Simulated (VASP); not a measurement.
# LuTl3 (P4/mmm) in VASP: a series of runs

LuTl3 is run at these levels: PBEsol; tasks: single point.

Program: VASP 6.6.1. These are calculated values, not measurements. Logs are shortened: lines on timing, memory, paths and dates and some standing lists are left out, and cuts for length are marked.

## Step 1: The cell of the first run

Symmetry: P4/mmm, No. 123, tetragonal system. Conventional cell: a = 4.653 Å, b = 4.653 Å, c = 4.560 Å, α = 90.00°, β = 90.00°, γ = 90.00°. Within 4.3 Å of Lu (site symmetry 4/mmm) lie 12 Tl at 3.26 to 3.29 Å. Within 4.3 Å of Tl (site symmetry mmm) lie 4 Lu at 3.26 Å and 8 Tl at 3.26 to 3.29 Å. Within 4.3 Å of Tl (site symmetry 4/mmm) lie 8 Tl at 3.26 Å and 4 Lu at 3.29 Å.

## Step 2: Single point, PBEsol (zz strain of -2 %)

Input file INCAR:

```
SYSTEM = LuTl3
PREC     = Accurate       ! precision mode
ENCUT    = 520            ! plane-wave cutoff, eV
EDIFF    = 1E-6           ! SCF threshold, eV
ISMEAR   = -1             ! smearing method
SIGMA    = 0.08           ! smearing width, eV
LREAL    = .FALSE.        ! projectors in reciprocal space
LASPH    = .TRUE.         ! aspherical terms in the spheres
NELM     = 80             ! most SCF steps
ALGO     = Normal         ! electronic algorithm
ISIF     = 2              ! what is computed and relaxed
LWAVE    = .FALSE.        ! write WAVECAR
LCHARG   = .FALSE.        ! write CHGCAR
GGA      = PS             ! functional
NBANDS   = 40             ! bands
```

Input file KPOINTS:

```
Automatic mesh
0
G
  7 7 7
  0 0 0
```

Input file POSCAR:

```
LuTl3
1.0
    4.6530000000      0.0000000000      0.0000000000
    0.0000000000      4.6530000000      0.0000000000
    0.0000000000      0.0000000000      4.5599400000
Lu Tl
1 3
Direct
    0.0000000000      0.0000000000      0.0000000000
    0.0000000000      0.5000000000      0.5000000000
    0.5000000000      0.0000000000      0.5000000000
    0.5000000000      0.5000000000      0.0000000000
```

Potentials or basis: VASP PAW PBE potentials, release 64 (Lu, Tl_d).

Run with:

```bash
$ cat potpaw_PBE.64/Lu/POTCAR potpaw_PBE.64/Tl_d/POTCAR > POTCAR
$ mpirun -np 1 vasp_std > vasp.out
```

OUTCAR:

```text
SYSTEM = LuTl3
   PREC = Accurate
   ENCUT = 520
   EDIFF = 1E-6
   ISMEAR = -1
   LREAL = .FALSE.
   LASPH = .TRUE.
   NELM = 80
   ISIF = 2
   GGA = PS

 ion  position               nearest neighbor table
   1  0.000  0.000  0.000-   2 3.26   3 3.26   2 3.26   3 3.26   2 3.26   2 3.26   3 3.26   3 3.26
                             4 3.29   4 3.29   4 3.29   4 3.29
   2  0.000  0.500  0.500-   1 3.26   4 3.26   1 3.26   4 3.26   1 3.26   1 3.26   4 3.26   4 3.26
                             3 3.29   3 3.29   3 3.29   3 3.29
   3  0.500  0.000  0.500-   1 3.26   4 3.26   1 3.26   4 3.26   4 3.26   4 3.26   1 3.26   1 3.26
                             2 3.29   2 3.29   2 3.29   2 3.29
   4  0.500  0.500  0.000-   2 3.26   3 3.26   2 3.26   3 3.26   3 3.26   3 3.26   2 3.26   2 3.26
                             1 3.29   1 3.29   1 3.29   1 3.29

  LATTYP: Found a simple tetragonal cell.
 ALAT       =     4.6530000000
 C/A-ratio  =     0.9800000000

  Lattice vectors:

 A1 = (   4.6530000000,   0.0000000000,   0.0000000000)
 A2 = (   0.0000000000,   4.6530000000,   0.0000000000)
 A3 = (   0.0000000000,   0.0000000000,   4.5599400000)

Analysis of symmetry for initial positions (statically):
=====================================================================
 Subroutine PRICEL returns:
 Original cell was already a primitive cell.

 Routine SETGRP: Setting up the symmetry group for a
 simple tetragonal supercell.

 Subroutine GETGRP returns: Found 16 space group operations
 (whereof 16 operations were pure point group operations)
 out of a pool of 16 trial point group operations.

The static configuration has the point symmetry D_4h.

Analysis of symmetry for dynamics (positions and initial velocities):
=====================================================================
 Subroutine PRICEL returns:
 Original cell was already a primitive cell.

 Routine SETGRP: Setting up the symmetry group for a
 simple tetragonal supercell.

 Subroutine GETGRP returns: Found 16 space group operations
 (whereof 16 operations were pure point group operations)
 out of a pool of 16 trial point group operations.

The dynamic configuration has the point symmetry D_4h.

 Subroutine INISYM returns: Found 16 space group operations
 (whereof 16 operations are pure point group operations),
 and found     1 'primitive' translations

----------------------------------------------------------------------------------------

                                     Primitive cell

  volume of cell :      98.7246

  direct lattice vectors                    reciprocal lattice vectors
     4.653000000  0.000000000  0.000000000     0.214915109  0.000000000  0.000000000
     0.000000000  4.653000000  0.000000000     0.000000000  0.214915109  0.000000000
     0.000000000  0.000000000  4.559940000     0.000000000  0.000000000  0.219301131

  length of vectors
     4.653000000  4.653000000  4.559940000     0.214915109  0.214915109  0.219301131

  position of ions in fractional coordinates (direct lattice)
     0.000000000  0.000000000  0.000000000
     0.000000000  0.500000000  0.500000000
     0.500000000  0.000000000  0.500000000
     0.500000000  0.500000000  0.000000000

  ion indices of the primitive-cell ions
   primitive index   ion index
                 1           1
                 2           2
                 3           3
                 4           4

----------------------------------------------------------------------------------------

 KPOINTS: Automatic mesh

Automatic generation of k-mesh.
 Grid dimensions read from file:
 generate k-points for:    7    7    7

 Generating k-lattice:

  Cartesian coordinates                     Fractional coordinates (reciprocal lattice)
     0.030702158  0.000000000  0.000000000     0.142857143  0.000000000  0.000000000
     0.000000000  0.030702158  0.000000000     0.000000000  0.142857143  0.000000000
     0.000000000  0.000000000  0.031328733     0.000000000  0.000000000  0.142857143

  Length of vectors
     0.030702158  0.030702158  0.031328733

  Shift w.r.t. Gamma in fractional coordinates (k-lattice)
     0.000000000  0.000000000  0.000000000

 Subroutine IBZKPT returns following result:
 ===========================================

 Found     40 irreducible k-points:

 Following reciprocal coordinates:
            Coordinates               Weight
  0.000000  0.000000  0.000000      1.000000
  0.142857  0.000000  0.000000      4.000000
  0.285714  0.000000  0.000000      4.000000
  0.428571  0.000000  0.000000      4.000000
  0.142857  0.142857  0.000000      4.000000
  0.285714  0.142857  0.000000      8.000000
[... 16 lines left out ...]
  0.285714  0.000000  0.285714      8.000000
  0.428571  0.000000  0.285714      8.000000
 [... further k-points ...]
   k-points           NKPTS =     40   k-points in BZ     NKDIM =     40   number of bands    NBANDS=     40
   number of dos      NEDOS =    301   number of ions     NIONS =      4
   total plane-waves  NPLWV =  46656
   dimension x,y,z NGX =    36 NGY =   36 NGZ =   36
   dimension x,y,z NGXF=    72 NGYF=   72 NGZF=   72
   ions per type =               1   3
   NGX,Y,Z   is equivalent  to a cutoff of  12.86, 12.86, 13.12 a.u.
   NGXF,Y,Z  is equivalent  to a cutoff of  25.72, 25.72, 26.25 a.u.
 SYSTEM =  LuTl3
   PREC   = accura    normal or accurate (medium, high low for compatibility)
   ISTART =      0    job   : 0-new  1-cont  2-samecut
   ICHARG =      2    charge: 1-file 2-atom 10-const
   ISPIN  =      1    spin polarized calculation?
   LNONCOLLINEAR =      F non collinear calculations
   LSORBIT =      F    spin-orbit coupling
   LASPH  =      T    aspherical Exc in radial PAW
   ENCUT  =  520.0 eV  38.22 Ry    6.18 a.u.   8.65  8.65  8.48*2*pi/ulx,y,z
   NELM   =     80;   NELMIN=  2; NELMDL= -5     # of ELM steps
   EDIFF  = 0.1E-05   stopping-criterion for ELM
   LREAL  =      F    real-space projection
   EDIFFG = 0.1E-04   stopping-criterion for IOM
   NSW    =      0    number of steps for IOM
   IBRION =     -1    ionic relax: 0-MD 1-quasi-New 2-CG
   NFREE  =      0    steps in history (QN), initial steepest desc. (CG)
   ISIF   =      2    stress and relaxation
   ISYM   =      2    0-nonsym 1-usesym 2-fastsym
   POTIM  = 0.5000    time-step for ionic-motion
   TEBEG  =    0.0;   TEEND  =   0.0 temperature during run
   PSTRESS=    0.0 pullay stress
   NELECT =      64.0000    total number of electrons
   NUPDOWN=      -1.0000    fix difference up-down
   EMIN   =  10.00;   EMAX   =-10.00  energy-range for DOS
   EFERMI =   0.00;   METHOD = LEGACY
   ISMEAR =    -1;   SIGMA  =   0.08  broadening in eV -4-tet -1-fermi 0-gaus
   EFERMI_NEDOS =   21; number of points for ismear=-14 and -15
   IALGO  =     38    algorithm
   IMIX   =      4    mixing-type and parameters
     AMIX     =   0.40;   BMIX     =  1.00
     AMIX_MAG =   1.60;   BMIX_MAG =  1.00
  volume/ion in A,a.u.               =      24.68       166.56
  Fermi-wavevector in a.u.,A,eV,Ry     =   1.416858  2.677474 27.313524  2.007487
  Thomas-Fermi vector in A             =   2.538149
   LORBIT       =      0    0 simple, 1 ext, 2 COOP (PROOUT), +10 PAW based schemes
   GGA     = PS    functional components
   LHFCALC =     F    Hartree Fock is set to
   AEXX    =    0.0000 exact exchange contribution
   IVDW    =     0    specifies the selected vdW correction
   LEPSILON=     F    determine dielectric tensor
   LRPA    =     F    only Hartree local field effects (RPA)
 non-spin polarized calculation
  energy-cutoff  :      520.00
  volume of cell :       98.72
 maximum number of plane-waves:      2677
 NGX is ok and might be reduce to    36
   NGX = 17   NGY = 17   NGZ = 17

 number of electron      63.9999999 magnetization

 Free energy of the ion-electron system (eV)
  ---------------------------------------------------
  ext. energy  EPLUGINS =         0.00000000
  ---------------------------------------------------
  free energy    TOTEN  =       -13.63564799 eV

  energy without entropy =      -13.59905049  energy(sigma->0) =      -13.61734924

 E-fermi :   6.8946     XC(G=0): -11.2628

 val. band max:        6.8219052015   @ k =   0.4286   0.0000   0.4286
 cond. band min:       6.9137201741   @ k =   0.4286   0.4286   0.0000
 fundamental gap:      0.0918149727
 Fermi energy:         6.8945651582

 k-point     1 :       0.0000    0.0000    0.0000
  band No.  band energies     occupation
      1     -49.9715      2.00000
      2     -20.6310      2.00000
      3     -20.6310      2.00000
      4     -20.6204      2.00000
      5      -5.3120      2.00000
      6      -5.2567      2.00000
[... 32 lines left out ...]
     39      11.0605      0.00000
     40      11.0608      0.00000

 k-point     2 :       0.1429    0.0000    0.0000
  band No.  band energies     occupation
      1     -49.9715      2.00000
      2     -20.6339      2.00000
      3     -20.6311      2.00000
      4     -20.6205      2.00000
      5      -5.2691      2.00000
      6      -5.2442      2.00000
[... 32 lines left out ...]
     39      11.5954      0.00000
     40      11.7220      0.00000

 k-point     3 :       0.2857    0.0000    0.0000
  band No.  band energies     occupation
      1     -49.9714      2.00000
      2     -20.6404      2.00000
      3     -20.6314      2.00000
      4     -20.6209      2.00000
      5      -5.2141      2.00000
      6      -5.1574      2.00000
[... 32 lines left out ...]
     39      11.7213      0.00000
     40      11.8264      0.00000

 k-point     4 :       0.4286    0.0000    0.0000
  band No.  band energies     occupation
      1     -49.9714      2.00000
      2     -20.6455      2.00000
      3     -20.6316      2.00000
      4     -20.6212      2.00000
      5      -5.1871      2.00000
      6      -5.0405      2.00000
[... 32 lines left out ...]
     39      11.2464      0.00000
     40      11.2577      0.00000
[... 772 lines left out ...]
     39      11.7437      0.00000
     40      11.8575      0.00000

 k-point    23 :       0.2857    0.0000    0.2857
  band No.  band energies     occupation
      1     -49.9713      2.00000
      2     -20.6393      2.00000
      3     -20.6317      2.00000
      4     -20.6307      2.00000
      5      -5.1021      2.00000
      6      -5.0839      2.00000
[... 32 lines left out ...]
     39      11.7573      0.00000
     40      12.3284      0.00000

 k-point    24 :       0.4286    0.0000    0.2857
  band No.  band energies     occupation
      1     -49.9713      2.00000
      2     -20.6436      2.00000
      3     -20.6319      2.00000
      4     -20.6302      2.00000
      5      -5.0437      2.00000
      6      -5.0128      2.00000
[... 32 lines left out ...]
     39      11.6607      0.00000
     40      12.2725      0.00000

 [... further k-points ...]

------------------------ aborting loop because EDIFF is reached ----------------------------------------

  FORCE on cell =-STRESS in cart. coord.  units (eV):
  Direction    XX          YY          ZZ          XY          YZ          ZX
  --------------------------------------------------------------------------------------
  -------------------------------------------------------------------------------------
  Total        0.4472462      0.4472462      0.6730807      0.0000000      0.0000000      0.0000000
  in kB        7.2582519      7.2582519     10.9232649      0.0000000      0.0000000      0.0000000
  external PRESSURE =       8.4799229 kB  Pullay stress =       0.0000000 kB

 VOLUME and BASIS-vectors are now :
 -----------------------------------------------------------------------------
  energy-cutoff  :      520.00
  volume of cell :       98.72
      direct lattice vectors                 reciprocal lattice vectors
     4.653000000  0.000000000  0.000000000     0.214915109  0.000000000  0.000000000
     0.000000000  4.653000000  0.000000000     0.000000000  0.214915109  0.000000000
     0.000000000  0.000000000  4.559940000     0.000000000  0.000000000  0.219301131

 POSITION                                       TOTAL-FORCE (eV/Angst)
 -----------------------------------------------------------------------------------
      0.00000      0.00000      0.00000         0.000000      0.000000      0.000000
      0.00000      2.32650      2.27997         0.000000      0.000000      0.000000
      2.32650      0.00000      2.27997         0.000000      0.000000      0.000000
      2.32650      2.32650      0.00000         0.000000      0.000000      0.000000
 -----------------------------------------------------------------------------------
    total drift:                                0.000000      0.000000      0.000000

  FREE ENERGIE OF THE ION-ELECTRON SYSTEM (eV)
  ---------------------------------------------------
  free  energy   TOTEN  =       -13.6356479945 eV

  energy  without entropy=      -13.5990504856  energy(sigma->0) =      -13.61734924
```

Wall time 1.7 min (1 thread of Intel Xeon 8259CL, shared host); peak memory 0.3 GiB.

Results:

```
Free energy            : -13.6356 eV
Pressure               : 0.8 GPa
Band gap on the k mesh : zero (bands 32 and 33 overlap by 2.62 eV)
```

Caveat: the cell differs from its parent crystal (zz strain of -2 %); the PAW data sets were made with another functional, which shifts forces and pressure a little; spin-orbit coupling is left out, which moves the levels of the heavy elements.

## Step 3: Single point, PBEsol (zz strain of -1 %)

Input file INCAR:

```
ALGO = Normal
EDIFF = 1E-6
ENCUT = 520
GGA = PS
ISIF = 2
ISMEAR = -1
LASPH = T
LCHARG = F
LREAL = F
LWAVE = F
NBANDS = 40
NELM = 60
PREC = Accurate
SIGMA = 0.08
```

Input file KPOINTS:

```
k-points
0
Gamma
  7 7 7
```

POSCAR, as its differences from that of step 2:

```diff
@@ -4,3 +4,3 @@
     0.0000000000      4.6530000000      0.0000000000
-    0.0000000000      0.0000000000      4.5599400000
+    0.0000000000      0.0000000000      4.6064700000
 Lu Tl
```

Potentials or basis: VASP PAW PBE potentials, release 64 (Lu, Tl_d).

Run with:

```bash
$ cat potpaw_PBE.64/Lu/POTCAR potpaw_PBE.64/Tl_d/POTCAR > POTCAR
$ mpirun -np 1 vasp_std > vasp.out
```

Wall time 2 min (1 thread of Intel Xeon 8259CL, shared host); peak memory 0.3 GiB.

Results (log left out):

```yaml
Free_energy: -13.6407 eV
Pressure: 0.3 GPa
Band_gap_on_the_k_mesh: zero (bands 32 and 33 overlap by 2.56 eV)
```

Stress tensor (GPa, compression positive):
```
0.21 0.00 0.00
0.00 0.21 0.00
0.00 0.00 0.33
```

Levels at points of the mesh, in eV from the Fermi level:
| k point | band 28 | band 29 | band 30 | band 31 | band 32 | band 33 | band 34 | band 35 | band 36 | band 37 |
| --- | --- | --- | --- | --- | --- | --- | --- | --- | --- | --- |
| (0.00, 0.00, 0.00) | -3.91 | -3.79 | -1.65 | -1.65 | -1.53 | 2.44 | 2.48 | 2.52 | 2.52 | 2.99 |

Caveat: the cell differs from its parent crystal (zz strain of -1 %); the PAW data sets were made with another functional, which shifts forces and pressure a little; spin-orbit coupling is left out, which moves the levels of the heavy elements.

(Continued in part 2 of 2.)
